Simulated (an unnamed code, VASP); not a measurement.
# YAlPt: VASP beside the unnamed code

One calculation is typed for both programs; each brings its own data sets. How far apart do they land? The cell is taken from a series of runs on this material, whose earlier steps may have relaxed, scaled, displaced or heated it; both programs get it as it stands.

Main program and level: unnamed code; plane waves, with VASP 6.6.1 beside it; PBE.

### 1. Starting point

The structure is orthorhombic, space group Pnma (No. 62). Conventional cell: a = 6.927 Å, b = 4.412 Å, c = 7.697 Å, α = 90.00°, β = 90.00°, γ = 90.00°. Nearest to Y lie 5 Pt at 2.87 to 3.08 Å and 3 Al at 3.06 to 3.17 Å. Nearest to Al lie 4 Pt at 2.60 to 2.66 Å and 3 Y at 3.06 to 3.17 Å and 2 Al at 3.17 Å. Nearest to Pt lie 4 Al at 2.60 to 2.66 Å and 5 Y at 2.87 to 3.08 Å. Farther neighbours are not listed.

Coordinates:

```cif
data_structure
_symmetry_space_group_name_H-M 'Pnma'
_symmetry_Int_Tables_number 62
_cell_length_a 6.9269
_cell_length_b 4.4122
_cell_length_c 7.6967
_cell_angle_alpha 90.000
_cell_angle_beta 90.000
_cell_angle_gamma 90.000
_cell_volume 235.23
loop_
_atom_site_label
_atom_site_type_symbol
_atom_site_symmetry_multiplicity
_atom_site_Wyckoff_symbol
_atom_site_fract_x
_atom_site_fract_y
_atom_site_fract_z
_atom_site_occupancy
Y1 Y 4 c 0.52565 0.25000 0.18331 1
Al1 Al 4 c 0.64696 0.25000 0.56569 1
Pt1 Pt 4 c 0.77590 0.25000 0.88572 1
```

### 2. VASP: single point, PBE

With cell and atoms fixed, the geometry can't cause a difference; cores, projectors, grids and the points listed under the comparison can.

Lines of VASP's logs that name or quote its potential files are left out.

Contents of INCAR:

```
SYSTEM = YAlPt
PREC = Accurate
ENCUT = 400
EDIFF = 1E-06
NELM = 120
ISMEAR = -1
SIGMA = 0.08
LREAL = .FALSE.
ALGO = Normal
GGA = PE
NBANDS = 120
LASPH = .TRUE.
LORBIT = 11
LWAVE = .FALSE.
LCHARG = .FALSE.
ISIF = 2
GGA_COMPAT = .FALSE.
KPAR = 4
```

Contents of POSCAR:

```
YAlPt
1.0
    0.0000000000      4.4121926800      7.6966967500
    6.9269309200      4.4121926800      0.0000000000
   -6.9269309200      4.4121926800      0.0000000000
Y Al Pt
8 8 8
Direct
    0.6833077400      0.7961735600      0.7705187000
    0.6833077400      0.2961735600      0.2705187000
    0.8166922600      0.9794813000      0.4538264400
    0.8166922600      0.4794813000      0.9538264400
    0.3166922600      0.7038264400      0.7294813000
    0.3166922600      0.2038264400      0.2294813000
    0.1833077400      0.5205187000      0.0461735600
    0.1833077400      0.0205187000      0.5461735600
    0.0656891600      0.1656365900      0.0186742500
    0.0656891600      0.6656365900      0.5186742500
    0.4343108400      0.2313257500      0.5843634100
    0.4343108400      0.7313257500      0.0843634100
    0.9343108400      0.3343634100      0.4813257500
    0.9343108400      0.8343634100      0.9813257500
    0.5656891600      0.2686742500      0.9156365900
    0.5656891600      0.7686742500      0.4156365900
    0.3857246900      0.0700882350      0.7941870750
    0.3857246900      0.5700882350      0.2941870750
    0.1142753100      0.4558129250      0.6799117650
    0.1142753100      0.9558129250      0.1799117650
    0.6142753100      0.4299117650      0.7058129250
    0.6142753100      0.9299117650      0.2058129250
    0.8857246900      0.0441870750      0.8200882350
    0.8857246900      0.5441870750      0.3200882350
```

Contents of KPOINTS:

```
Automatic mesh
0
Gamma
6 6 6
0 0 0
```

The projector-augmented-wave data sets are Y_sv, Al and Pt (PBE family, release 64).

Started as:

```sh
$ mpirun -np 4 vasp_std
```

Numbers of over 12 decimals in the logs are rounded to 6 here.

Output:

```text
[banner, memory and clock lines left out]
running    4 mpi-ranks, on    1 nodes
 distrk:  each k-point on    1 cores,    4 groups
 distr:  one band on    1 cores,    1 groups

 POSCAR found type information on POSCAR Y AlPt
 POSCAR found :  3 types and      24 ions
|                                                                             |
|               ----> ADVICE to this user running VASP <----                  |
|                                                                             |
|     You have a (more or less) 'large supercell' and for larger cells it     |
|     might be more efficient to use real-space projection operators.         |
|     Therefore, try LREAL= Auto in the INCAR file.                           |
|     Mind: For very accurate calculation, you might also keep the            |
|     reciprocal projection scheme (i.e. LREAL=.FALSE.).                      |
|                                                                             |

 LDA part: xc-table for (Slater+PW92), standard interpolation
 POSCAR, INCAR and KPOINTS ok, starting setup
 FFT: planning ... GRIDC
 FFT: planning ... GRID_SOFT
 FFT: planning ... GRID
 WAVECAR not read
 entering main loop
       N       E                     dE             d eps       ncg     rms          rms(c)
DAV:   1     0.101817157493E+04    0.10182E+04   -0.76921E+04 11040   0.125E+03
DAV:   2    -0.697288902587E+02   -0.10879E+04   -0.10237E+04 12272   0.325E+02
DAV:   3    -0.154664881044E+03   -0.84936E+02   -0.82657E+02 14200   0.678E+01
DAV:   4    -0.165255894178E+03   -0.10591E+02   -0.10553E+02 17432   0.176E+01
DAV:   5    -0.165796903292E+03   -0.54101E+00   -0.54084E+00 14848   0.453E+00    0.922E+01
DAV:   6    -0.159444177030E+03    0.63527E+01   -0.20774E+01 12784   0.127E+01    0.558E+01
DAV:   7    -0.159002068798E+03    0.44211E+00   -0.14345E+01 13408   0.864E+00    0.202E+01
DAV:   8    -0.158286404115E+03    0.71566E+00   -0.75875E+00 12952   0.712E+00    0.496E+00
DAV:   9    -0.158140035367E+03    0.14637E+00   -0.12314E+00 12600   0.282E+00    0.282E+00
DAV:  10    -0.158136730723E+03    0.33046E-02   -0.43148E-02 13304   0.525E-01    0.737E-01
DAV:  11    -0.158136714276E+03    0.16447E-04   -0.71716E-03 12776   0.297E-01    0.179E-01
DAV:  12    -0.158136703915E+03    0.10361E-04   -0.74119E-04 13432   0.792E-02    0.391E-02
DAV:  13    -0.158136710995E+03   -0.70800E-05   -0.91864E-05 15792   0.181E-02    0.144E-02
DAV:  14    -0.158136709439E+03    0.15560E-05   -0.34707E-06  9928   0.489E-03    0.466E-03
DAV:  15    -0.158136709796E+03   -0.35740E-06   -0.60634E-07  6656   0.197E-03
   1 F= -.15813671E+03 E0= -.15800185E+03  d E =-.269725E+00
```

From OUTCAR (step 2):

```text
ion  position               nearest neighbor table
   1  0.683  0.796  0.771-  17 2.87  24 3.03  23 3.03  10 3.06  22 3.08  21 3.08  13 3.17  14 3.17
                            12 3.25  15 3.29  16 3.29   5 3.60   6 3.60   4 3.61   3 3.61  19 3.74
   2  0.683  0.296  0.271-  18 2.87  23 3.03  24 3.03   9 3.06  22 3.08  21 3.08  14 3.17  13 3.17
                            11 3.25  16 3.29  15 3.29   6 3.60   5 3.60   4 3.61   3 3.61  20 3.74
   3  0.817  0.979  0.454-  20 2.87  21 3.03  22 3.03  11 3.06  23 3.08  24 3.08  15 3.17  16 3.17
                            10 3.25  14 3.29  13 3.29   8 3.60   7 3.60   2 3.61   1 3.61  17 3.74
   4  0.817  0.479  0.954-  19 2.87  22 3.03  21 3.03  12 3.06  23 3.08  24 3.08  16 3.17  15 3.17
                             9 3.25  13 3.29  14 3.29   7 3.60   8 3.60   2 3.61   1 3.61  18 3.74
   5  0.317  0.704  0.729-  21 2.87  20 3.03  19 3.03  14 3.06  18 3.08  17 3.08   9 3.17  10 3.17
                            16 3.25  12 3.29  11 3.29   1 3.60   2 3.60   8 3.61   7 3.61  23 3.74
   6  0.317  0.204  0.229-  22 2.87  19 3.03  20 3.03  13 3.06  18 3.08  17 3.08  10 3.17   9 3.17
                            15 3.25  12 3.29  11 3.29   2 3.60   1 3.60   8 3.61   7 3.61  24 3.74
   7  0.183  0.521  0.046-  24 2.87  17 3.03  18 3.03  15 3.06  19 3.08  20 3.08  11 3.17  12 3.17
                            14 3.25  10 3.29   9 3.29   4 3.60   3 3.60   6 3.61   5 3.61  21 3.74
   8  0.183  0.021  0.546-  23 2.87  18 3.03  17 3.03  16 3.06  19 3.08  20 3.08  12 3.17  11 3.17
                            13 3.25  10 3.29   9 3.29   3 3.60   4 3.60   6 3.61   5 3.61  22 3.74
   9  0.066  0.166  0.019-  20 2.60  17 2.62  23 2.66  24 2.66   2 3.06   5 3.17   6 3.17  14 3.17
                            13 3.17   4 3.25   7 3.29   8 3.29
  10  0.066  0.666  0.519-  19 2.60  18 2.62  24 2.66  23 2.66   1 3.06   6 3.17   5 3.17  13 3.17
                            14 3.17   3 3.25   7 3.29   8 3.29
  11  0.434  0.231  0.584-  17 2.60  19 2.62  21 2.66  22 2.66   3 3.06   7 3.17   8 3.17  15 3.17
                            16 3.17   2 3.25   5 3.29   6 3.29
  12  0.434  0.731  0.084-  18 2.60  20 2.62  22 2.66  21 2.66   4 3.06   8 3.17   7 3.17  16 3.17
                            15 3.17   1 3.25   5 3.29   6 3.29
  13  0.934  0.334  0.481-  24 2.60  21 2.62  19 2.66  20 2.66   6 3.06   1 3.17   2 3.17  10 3.17
                             9 3.17   8 3.25   4 3.29   3 3.29
  14  0.934  0.834  0.981-  23 2.60  22 2.62  20 2.66  19 2.66   5 3.06   2 3.17   1 3.17   9 3.17
                            10 3.17   7 3.25   3 3.29   4 3.29
  15  0.566  0.269  0.916-  21 2.60  23 2.62  17 2.66  18 2.66   7 3.06   3 3.17   4 3.17  11 3.17
                            12 3.17   6 3.25   1 3.29   2 3.29
  16  0.566  0.769  0.416-  22 2.60  24 2.62  18 2.66  17 2.66   8 3.06   4 3.17   3 3.17  12 3.17
                            11 3.17   5 3.25   2 3.29   1 3.29
  17  0.386  0.070  0.794-  11 2.60   9 2.62  15 2.66  16 2.66   1 2.87   7 3.03   8 3.03   5 3.08
                             6 3.08   3 3.74
  18  0.386  0.570  0.294-  12 2.60  10 2.62  16 2.66  15 2.66   2 2.87   8 3.03   7 3.03   5 3.08
                             6 3.08   4 3.74
  19  0.114  0.456  0.680-  10 2.60  11 2.62  13 2.66  14 2.66   4 2.87   6 3.03   5 3.03   7 3.08
                             8 3.08   1 3.74
  20  0.114  0.956  0.180-   9 2.60  12 2.62  14 2.66  13 2.66   3 2.87   5 3.03   6 3.03   8 3.08
                             7 3.08   2 3.74
  21  0.614  0.430  0.706-  15 2.60  13 2.62  11 2.66  12 2.66   5 2.87   4 3.03   3 3.03   2 3.08
                             1 3.08   7 3.74
  22  0.614  0.930  0.206-  16 2.60  14 2.62  12 2.66  11 2.66   6 2.87   4 3.03   3 3.03   1 3.08
                             2 3.08   8 3.74
  23  0.886  0.044  0.820-  14 2.60  15 2.62   9 2.66  10 2.66   8 2.87   2 3.03   1 3.03   4 3.08
                             3 3.08   5 3.74
  24  0.886  0.544  0.320-  13 2.60  16 2.62  10 2.66   9 2.66   7 2.87   2 3.03   1 3.03   4 3.08
                             3 3.08   6 3.74

  LATTYP: Found a face centered orthorhombic cell.
 ALAT       =     8.8243853600
 B/A-ratio  =     1.5699520448
 C/A-ratio  =     1.7444153754

 Subroutine GETGRP returns: Found  8 space group operations
 (whereof  2 operations were pure point group operations)

The static configuration has the point symmetry S_2 .
 The point group associated with its full space group is D_2h.

 Found     46 irreducible k-points:

   k-points           NKPTS =     46   k-points in BZ     NKDIM =     46   number of bands    NBANDS=    120

   dimension x,y,z NGX =    60 NGY =   54 NGZ =   54
   dimension x,y,z NGXF=   120 NGYF=  108 NGZF=  108

   ENCUT  =  400.0 eV  29.40 Ry    5.42 a.u.  14.47 13.39 13.39*2*pi/ulx,y,z

   NELECT =     192.0000    total number of electrons

 k-points in reciprocal lattice and weights: Automatic mesh
   0.00000000  0.00000000  0.00000000       0.005
[...]
-0.00000000  0.16666667  0.00000000       0.037
   0.33333333  0.16666667  0.00000000       0.037
   0.50000000  0.16666667  0.00000000       0.037
  -0.00000000  0.33333333 -0.00000000       0.037
   0.16666667  0.33333333 -0.00000000       0.019
   0.50000000  0.33333333 -0.00000000       0.037
  -0.33333333  0.33333333 -0.00000000       0.019
[...]
0.33333333  0.50000000  0.50000000       0.009
   0.50000000  0.50000000  0.50000000       0.005

 average (electrostatic) potential at core
       1 -33.6436       2 -33.6436       3 -33.6436       4 -33.6436       5 -33.6436
       6 -33.6436       7 -33.6436       8 -33.6436       9 -73.1633      10 -73.1633
      11 -73.1633      12 -73.1633      13 -73.1633      14 -73.1633      15 -73.1633
      16 -73.1633      17 -67.3835      18 -67.3835      19 -67.3835      20 -67.3835
      21 -67.3835      22 -67.3835      23 -67.3835      24 -67.3835

 E-fermi :   6.9693

 k-point     1 :       0.0000    0.0000    0.0000
  band No.  band energies     occupation
    ...
     92       6.0460      1.99998
     93       6.1345      1.99994
     94       6.4317      1.99759
     95       6.5108      1.99353
     96       6.7707      1.84566
     97       7.4711      0.00377
     98       7.4711      0.00377
     99       7.4711      0.00377
    100       7.4711      0.00377
    101       8.1504      0.00000
    ...

 k-point     2 :       0.1667    0.0000    0.0000
  band No.  band energies     occupation
    ...
     92       6.0210      1.99999
     93       6.2978      1.99955
     94       6.4942      1.99474
     95       6.5400      1.99070
     96       6.8617      1.58640
     97       7.3795      0.01179
     98       7.3795      0.01179
     99       7.3795      0.01179
    100       7.3795      0.01179
    101       8.0119      0.00000
    ...

 k-point     3 :       0.3333    0.0000    0.0000
  band No.  band energies     occupation
    ...
     91       5.9439      1.99999
     92       5.9439      1.99999
     93       6.2634      1.99971
     94       6.6086      1.97819
     95       6.6120      1.97726
     96       7.1324      0.23024
     97       7.2097      0.09435
     98       7.2097      0.09435
     99       7.2097      0.09435
    100       7.2097      0.09435
    ...

  Total        3.4488622      3.7187782      4.7521987     -0.0000000      0.0000000      0.0000000
  in kB       11.7451002     12.6642991     16.1836125     -0.0000000      0.0000000      0.0000000
  external PRESSURE =      13.5310039 kB  Pullay stress =       0.0000000 kB

  energy-cutoff  :      400.00
  volume of cell :      470.47
      direct lattice vectors                 reciprocal lattice vectors
     0.000000000  4.412192680  7.696696750     0.000000000  0.000000000  0.129925867
     6.926930920  4.412192680  0.000000000     0.072182039  0.113322340 -0.064962934
    -6.926930920  4.412192680  0.000000000    -0.072182039  0.113322340 -0.064962934

 POSITION                                       TOTAL-FORCE (eV/Angst)
 -----------------------------------------------------------------------------------
      0.17771      9.92743      5.25921        -0.006835      0.000000     -0.048954
      0.17771      5.51524      5.25921        -0.006835      0.000000     -0.048954
      3.64117      9.92743      6.28583        -0.006835     -0.000000      0.048954
     -3.28576      9.92743      6.28583        -0.006835      0.000000      0.048954
     -0.17771      7.72134      2.43748         0.006835     -0.000000      0.048954
     -0.17771      3.30914      2.43748         0.006835     -0.000000      0.048954
      3.28576      3.30914      1.41086         0.006835      0.000000     -0.048954
     -3.64117      3.30914      1.41086         0.006835     -0.000000     -0.048954
      1.01800      1.10305      0.50559         0.070488     -0.000000     -0.003610
      1.01800      5.51524      0.50559         0.070488     -0.000000     -0.003610
     -2.44547      5.51524      3.34276         0.070488      0.000000      0.003610
      4.48146      5.51524      3.34276         0.070488      0.000000      0.003610
     -1.01800      7.72134      7.19111        -0.070488      0.000000      0.003610
     -1.01800     12.13353      7.19111        -0.070488      0.000000      0.003610
     -4.48146      7.72134      4.35394        -0.070488     -0.000000     -0.003610
      2.44547      7.72134      4.35394        -0.070488     -0.000000     -0.003610
     -5.01578      5.51524      2.96881        -0.029217     -0.000000      0.046067
      1.91115      5.51524      2.96881        -0.029217     -0.000000      0.046067
     -1.55232      5.51524      0.87954        -0.029217      0.000000     -0.046067
      5.37461      5.51524      0.87954        -0.029217      0.000000     -0.046067
     -1.91115      7.72134      4.72789         0.029217      0.000000     -0.046067
      5.01578      7.72134      4.72789         0.029217      0.000000     -0.046067
     -5.37461      7.72134      6.81715         0.029217     -0.000000      0.046067
      1.55232      7.72134      6.81715         0.029217     -0.000000      0.046067
 -----------------------------------------------------------------------------------
    total drift:                                0.000000      0.000000      0.000000

  FREE ENERGIE OF THE ION-ELECTRON SYSTEM (eV)
  ---------------------------------------------------
  free  energy   TOTEN  =      -158.1367097964 eV

  energy  without entropy=     -157.8669847580  energy(sigma->0) =     -158.00184728

 total charge
# of ion       s       p       d       f       tot
--------------------------------------------------
    1        2.226   6.383   0.981   0.043   9.633
    2        2.226   6.383   0.981   0.043   9.633
    3        2.226   6.383   0.981   0.043   9.633
    4        2.226   6.383   0.981   0.043   9.633
    5        2.226   6.383   0.981   0.043   9.633
    6        2.226   6.383   0.981   0.043   9.633
    7        2.226   6.383   0.981   0.043   9.633
    8        2.226   6.383   0.981   0.043   9.633
    9        0.410   0.376   0.000   0.000   0.786
   10        0.410   0.376   0.000   0.000   0.786
   11        0.410   0.376   0.000   0.000   0.786
   12        0.410   0.376   0.000   0.000   0.786
   13        0.410   0.376   0.000   0.000   0.786
   14        0.410   0.376   0.000   0.000   0.786
   15        0.410   0.376   0.000   0.000   0.786
   16        0.410   0.376   0.000   0.000   0.786
   17        0.799   0.587   8.076   0.000   9.462
   18        0.799   0.587   8.076   0.000   9.462
   19        0.799   0.587   8.076   0.000   9.462
   20        0.799   0.587   8.076   0.000   9.462
   21        0.799   0.587   8.076   0.000   9.462
   22        0.799   0.587   8.076   0.000   9.462
   23        0.799   0.587   8.076   0.000   9.462
   24        0.799   0.587   8.076   0.000   9.462
--------------------------------------------------
tot         27.477  58.772  72.457   0.346 159.052

[... 3 further parts left out ...]
```

The run ends at a pressure of 1.35 GPa, with forces up to 0.071 eV/Å.

[end of part 1 of 2]

[Lines on the potential files, build, host, timing and source positions are cut from VASP's logs without a mark.]

[Logs are printed without paths, hosts, clocks, repeated set-up lines and the standing remarks that a program may print on its own settings, such as how far it seeks lower states.]

[Hosts, paths, dates, database ids (printed as entryN), source tags and the programs' standing remarks are cut or masked in the printed files.]

[VASP runs that did not converge can be left out without a line of their own.]
